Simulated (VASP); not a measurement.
# TaO2 (P4_2/mnm) in VASP: single point with PBEsol

Aim: the single point of TaO2 with PBEsol.

Program: VASP 6.6.1. These are calculated values, not measurements. Logs are shortened: lines on timing, memory, paths and dates and some standing lists are left out, and cuts for length are marked.

### 1 The cell of the first run

Symmetry: P4_2/mnm, No. 136, tetragonal system. The conventional cell has a = 4.858 Å, b = 4.858 Å, c = 2.783 Å, α = 90.00°, β = 90.00°, γ = 90.00°. Ta (site symmetry mmm) has 6 O at 1.96 to 2.03 Å within 2.6 Å. O (site symmetry m2m) has 3 Ta at 1.96 to 2.03 Å within 2.6 Å.

### 2 Single point, PBEsol (10.95 Å³/atom)

Contents of INCAR:

```
SYSTEM = TaO2
ALGO = Normal ; EDIFF = 1E-6
ENCUT = 700 ; GGA = PS
GGA_COMPAT = .False. ; ISIF = 2
ISMEAR = 0 ; LASPH = .True.
LCHARG = .False. ; LREAL = .False.
LWAVE = .False. ; NBANDS = 34
NELM = 120 ; PREC = Accurate
SIGMA = 0.1
```

Contents of KPOINTS:

```
k-points
0
Gamma
  8 8 12
  0 0 0
```

Contents of POSCAR:

```
TaO2
1.0
    4.8582540726      0.0000000000      0.0000000000
    0.0000000000      4.8582540726      0.0000000000
    0.0000000000      0.0000000000      2.7830050777
Ta O
2 4
Direct
    0.0000000000      0.0000000000      0.5000000000
    0.5000000000      0.5000000000      0.0000000000
    0.7149010427      0.2850989573      0.5000000000
    0.2850989573      0.7149010427      0.5000000000
    0.2149010427      0.2149010427      0.0000000000
    0.7850989573      0.7850989573      0.0000000000
```

Potentials or basis: VASP PAW PBE potentials, release 64 (Ta_sv_GW, O).

On the command line:

```bash
> cat potpaw_PBE.64/Ta_sv_GW/POTCAR potpaw_PBE.64/O/POTCAR > POTCAR
> mpirun -np 1 vasp_std > vasp.out
```

OUTCAR:

```text
SYSTEM = TaO2
   EDIFF = 1E-6
   ENCUT = 700
   GGA = PS
   ISIF = 2
   ISMEAR = 0
   LASPH = .True.
   LREAL = .False.
   NELM = 120
   PREC = Accurate

 ion  position               nearest neighbor table
   1  0.000  0.000  0.500-   3 1.96   4 1.96   5 2.03   6 2.03   5 2.03   6 2.03
   2  0.500  0.500  0.000-   5 1.96   6 1.96   3 2.03   4 2.03   3 2.03   4 2.03
   3  0.715  0.285  0.500-   1 1.96   2 2.03   2 2.03
   4  0.285  0.715  0.500-   1 1.96   2 2.03   2 2.03
   5  0.215  0.215  0.000-   2 1.96   1 2.03   1 2.03
   6  0.785  0.785  0.000-   2 1.96   1 2.03   1 2.03

  LATTYP: Found a simple tetragonal cell.
 ALAT       =     4.8582540726
 C/A-ratio  =     0.5728405794

  Lattice vectors:

 A1 = (   4.8582540726,   0.0000000000,   0.0000000000)
 A2 = (   0.0000000000,   4.8582540726,   0.0000000000)
 A3 = (   0.0000000000,   0.0000000000,   2.7830050777)

Analysis of symmetry for initial positions (statically):
=====================================================================
 Subroutine PRICEL returns:
 Original cell was already a primitive cell.

 Routine SETGRP: Setting up the symmetry group for a
 simple tetragonal supercell.

 Subroutine GETGRP returns: Found 16 space group operations
 (whereof  8 operations were pure point group operations)
 out of a pool of 16 trial point group operations.

The static configuration has the point symmetry D_2h.
 The point group associated with its full space group is D_4h.

Analysis of symmetry for dynamics (positions and initial velocities):
=====================================================================
 Subroutine PRICEL returns:
 Original cell was already a primitive cell.

 Routine SETGRP: Setting up the symmetry group for a
 simple tetragonal supercell.

 Subroutine GETGRP returns: Found 16 space group operations
 (whereof  8 operations were pure point group operations)
 out of a pool of 16 trial point group operations.

The dynamic configuration has the point symmetry D_2h.
 The point group associated with its full space group is D_4h.

 Subroutine INISYM returns: Found 16 space group operations
 (whereof  8 operations are pure point group operations),
 and found     1 'primitive' translations

----------------------------------------------------------------------------------------

                                     Primitive cell

  volume of cell :      65.6862

  direct lattice vectors                    reciprocal lattice vectors
     4.858254073  0.000000000  0.000000000     0.205835262  0.000000000  0.000000000
     0.000000000  4.858254073  0.000000000     0.000000000  0.205835262  0.000000000
     0.000000000  0.000000000  2.783005078     0.000000000  0.000000000  0.359323814

  length of vectors
     4.858254073  4.858254073  2.783005078     0.205835262  0.205835262  0.359323814

  position of ions in fractional coordinates (direct lattice)
     0.000000000  0.000000000  0.500000000
     0.500000000  0.500000000  0.000000000
     0.714901043  0.285098957  0.500000000
     0.285098957  0.714901043  0.500000000
     0.214901043  0.214901043  0.000000000
     0.785098957  0.785098957  0.000000000

  ion indices of the primitive-cell ions
   primitive index   ion index
                 1           1
                 2           2
                 3           3
                 4           4
                 5           5
                 6           6

----------------------------------------------------------------------------------------

 KPOINTS: k-points

Automatic generation of k-mesh.
 Grid dimensions read from file:
 generate k-points for:    8    8   12

 Generating k-lattice:

  Cartesian coordinates                     Fractional coordinates (reciprocal lattice)
     0.025729408  0.000000000  0.000000000     0.125000000  0.000000000  0.000000000
     0.000000000  0.025729408  0.000000000     0.000000000  0.125000000  0.000000000
     0.000000000  0.000000000  0.029943651     0.000000000  0.000000000  0.083333333

  Length of vectors
     0.025729408  0.025729408  0.029943651

  Shift w.r.t. Gamma in fractional coordinates (k-lattice)
     0.000000000  0.000000000  0.000000000

 Subroutine IBZKPT returns following result:
 ===========================================

 Found    105 irreducible k-points:

 Following reciprocal coordinates:
            Coordinates               Weight
  0.000000  0.000000  0.000000      1.000000
  0.125000  0.000000  0.000000      4.000000
  0.250000  0.000000  0.000000      4.000000
  0.375000  0.000000  0.000000      4.000000
  0.500000  0.000000  0.000000      2.000000
  0.125000  0.125000  0.000000      4.000000
[... 16 lines left out ...]
  0.375000  0.125000  0.083333     16.000000
  0.500000  0.125000  0.083333      8.000000
 [... further k-points ...]
   k-points           NKPTS =    105   k-points in BZ     NKDIM =    105   number of bands    NBANDS=     34
   number of dos      NEDOS =    301   number of ions     NIONS =      6
   total plane-waves  NPLWV =  42336
   dimension x,y,z NGX =    42 NGY =   42 NGZ =   24
   dimension x,y,z NGXF=    84 NGYF=   84 NGZF=   48
   ions per type =               2   4
   NGX,Y,Z   is equivalent  to a cutoff of  14.37, 14.37, 14.34 a.u.
   NGXF,Y,Z  is equivalent  to a cutoff of  28.74, 28.74, 28.67 a.u.
 SYSTEM =  TaO2
   PREC   = accura    normal or accurate (medium, high low for compatibility)
   ISTART =      0    job   : 0-new  1-cont  2-samecut
   ICHARG =      2    charge: 1-file 2-atom 10-const
   ISPIN  =      1    spin polarized calculation?
   LNONCOLLINEAR =      F non collinear calculations
   LSORBIT =      F    spin-orbit coupling
   LASPH  =      T    aspherical Exc in radial PAW
   ENCUT  =  700.0 eV  51.45 Ry    7.17 a.u.  10.48 10.48  6.00*2*pi/ulx,y,z
   NELM   =    120;   NELMIN=  2; NELMDL= -5     # of ELM steps
   EDIFF  = 0.1E-05   stopping-criterion for ELM
   LREAL  =      F    real-space projection
   EDIFFG = 0.1E-04   stopping-criterion for IOM
   NSW    =      0    number of steps for IOM
   IBRION =     -1    ionic relax: 0-MD 1-quasi-New 2-CG
   NFREE  =      0    steps in history (QN), initial steepest desc. (CG)
   ISIF   =      2    stress and relaxation
   ISYM   =      2    0-nonsym 1-usesym 2-fastsym
   POTIM  = 0.5000    time-step for ionic-motion
   TEBEG  =    0.0;   TEEND  =   0.0 temperature during run
   PSTRESS=    0.0 pullay stress
   NELECT =      50.0000    total number of electrons
   NUPDOWN=      -1.0000    fix difference up-down
   EMIN   =  10.00;   EMAX   =-10.00  energy-range for DOS
   EFERMI =   0.00;   METHOD = LEGACY
   ISMEAR =     0;   SIGMA  =   0.10  broadening in eV -4-tet -1-fermi 0-gaus
   EFERMI_NEDOS =   21; number of points for ismear=-14 and -15
   IALGO  =     38    algorithm
   IMIX   =      4    mixing-type and parameters
     AMIX     =   0.40;   BMIX     =  1.00
     AMIX_MAG =   1.60;   BMIX_MAG =  1.00
  volume/ion in A,a.u.               =      10.95        73.88
  Fermi-wavevector in a.u.,A,eV,Ry     =   1.494766  2.824699 30.399862  2.234327
  Thomas-Fermi vector in A             =   2.606997
   LORBIT       =      0    0 simple, 1 ext, 2 COOP (PROOUT), +10 PAW based schemes
   GGA     = PS    functional components
   LHFCALC =     F    Hartree Fock is set to
   AEXX    =    0.0000 exact exchange contribution
   IVDW    =     0    specifies the selected vdW correction
   LEPSILON=     F    determine dielectric tensor
   LRPA    =     F    only Hartree local field effects (RPA)
 non-spin polarized calculation
 Gauss-broadening in eV      SIGMA  =   0.10
  energy-cutoff  :      700.00
  volume of cell :       65.69
 maximum number of plane-waves:      2800
 NGX is ok and might be reduce to    42
   NGX = 21   NGY = 21   NGZ = 13

 number of electron      50.0000000 magnetization

 Free energy of the ion-electron system (eV)
  ---------------------------------------------------
  ext. energy  EPLUGINS =         0.00000000
  ---------------------------------------------------
  free energy    TOTEN  =       -66.65113803 eV

  energy without entropy =      -66.63536881  energy(sigma->0) =      -66.64325342

 E-fermi :   9.0010     XC(G=0): -12.2925

 val. band max:        8.9986076633   @ k =   0.5000   0.2500   0.4167
 cond. band min:       9.0025228561   @ k =   0.3750   0.2500   0.1667
 fundamental gap:      0.0039151928
 Fermi energy:         9.0009871575

 k-point     1 :       0.0000    0.0000    0.0000
  band No.  band energies     occupation
      1     -60.4764      2.00000
      2     -60.4683      2.00000
      3     -27.3798      2.00000
      4     -27.3798      2.00000
      5     -27.0313      2.00000
      6     -27.0313      2.00000
[... 26 lines left out ...]
     33      15.8638      0.00000
     34      15.8638      0.00000

 k-point     2 :       0.1250    0.0000    0.0000
  band No.  band energies     occupation
      1     -60.4761      2.00000
      2     -60.4685      2.00000
      3     -27.3733      2.00000
      4     -27.3729      2.00000
      5     -27.0394      2.00000
      6     -27.0390      2.00000
[... 26 lines left out ...]
     33      15.7389      0.00000
     34      15.7558      0.00000

 k-point     3 :       0.2500    0.0000    0.0000
  band No.  band energies     occupation
      1     -60.4752      2.00000
      2     -60.4694      2.00000
      3     -27.3562      2.00000
      4     -27.3549      2.00000
      5     -27.0603      2.00000
      6     -27.0589      2.00000
[... 26 lines left out ...]
     33      15.4209      0.00000
     34      15.4703      0.00000
[... 704 lines left out ...]
 k-point    23 :       0.3750    0.1250    0.0833
  band No.  band energies     occupation
      1     -60.4686      2.00000
      2     -60.4658      2.00000
      3     -27.3488      2.00000
      4     -27.3183      2.00000
      5     -27.0758      2.00000
      6     -27.0422      2.00000
[... 26 lines left out ...]
     33      14.7453      0.00000
     34      15.2696      0.00000

 k-point    24 :       0.5000    0.1250    0.0833
  band No.  band energies     occupation
      1     -60.4672      2.00000
      2     -60.4672      2.00000
      3     -27.3292      2.00000
      4     -27.3292      2.00000
      5     -27.0642      2.00000
      6     -27.0642      2.00000
[... 26 lines left out ...]
     33      14.9139      0.00000
     34      14.9139      0.00000

 [... further k-points ...]

------------------------ aborting loop because EDIFF is reached ----------------------------------------

  FORCE on cell =-STRESS in cart. coord.  units (eV):
  Direction    XX          YY          ZZ          XY          YZ          ZX
  --------------------------------------------------------------------------------------
  -------------------------------------------------------------------------------------
  Total        7.9906297      7.9906297      8.0017584     -0.0000000      0.0000000      0.0000000
  in kB      194.9023791    194.9023791    195.1738234     -0.0000000      0.0000000      0.0000000
  external PRESSURE =     194.9928605 kB  Pullay stress =       0.0000000 kB

 VOLUME and BASIS-vectors are now :
 -----------------------------------------------------------------------------
  energy-cutoff  :      700.00
  volume of cell :       65.69
      direct lattice vectors                 reciprocal lattice vectors
     4.858254073  0.000000000  0.000000000     0.205835262  0.000000000  0.000000000
     0.000000000  4.858254073  0.000000000     0.000000000  0.205835262  0.000000000
     0.000000000  0.000000000  2.783005078     0.000000000  0.000000000  0.359323814

 POSITION                                       TOTAL-FORCE (eV/Angst)
 -----------------------------------------------------------------------------------
      0.00000      0.00000      1.39150         0.000000      0.000000      0.000000
      2.42913      2.42913      0.00000         0.000000      0.000000      0.000000
      3.47317      1.38508      1.39150         0.002498     -0.002498      0.000000
      1.38508      3.47317      1.39150        -0.002498      0.002498      0.000000
      1.04404      1.04404      0.00000         0.002498      0.002498      0.000000
      3.81421      3.81421      0.00000        -0.002498     -0.002498      0.000000
 -----------------------------------------------------------------------------------
    total drift:                                0.000000     -0.000000     -0.000000

  FREE ENERGIE OF THE ION-ELECTRON SYSTEM (eV)
  ---------------------------------------------------
  free  energy   TOTEN  =       -66.6511380254 eV

  energy  without entropy=      -66.6353688055  energy(sigma->0) =      -66.64325342
```

It took 3.6 min on 1 thread of Intel Xeon Platinum 8488C (Sapphire Rapids), shared host; peak memory 0.42 GiB.

What came out:

```yaml
Free_energy: -66.6511 eV
Pressure: 19.5 GPa
Largest_force: 0.004 eV/Å
Band_gap_on_the_k_mesh: zero (bands 25 and 26 overlap by 3.04 eV)
```

Forces in eV/Å, atoms in the order of the input:
```
Ta   0.000  0.000  0.000
Ta   0.000  0.000  0.000
O    0.002 -0.002  0.000
O   -0.002  0.002  0.000
O    0.002  0.002  0.000
O   -0.002 -0.002  0.000
```

Caveat: the cell stands under pressure; the PAW data sets were made with another functional, which shifts forces and pressure a little; spin-orbit coupling is left out, which moves the levels of the heavy elements.
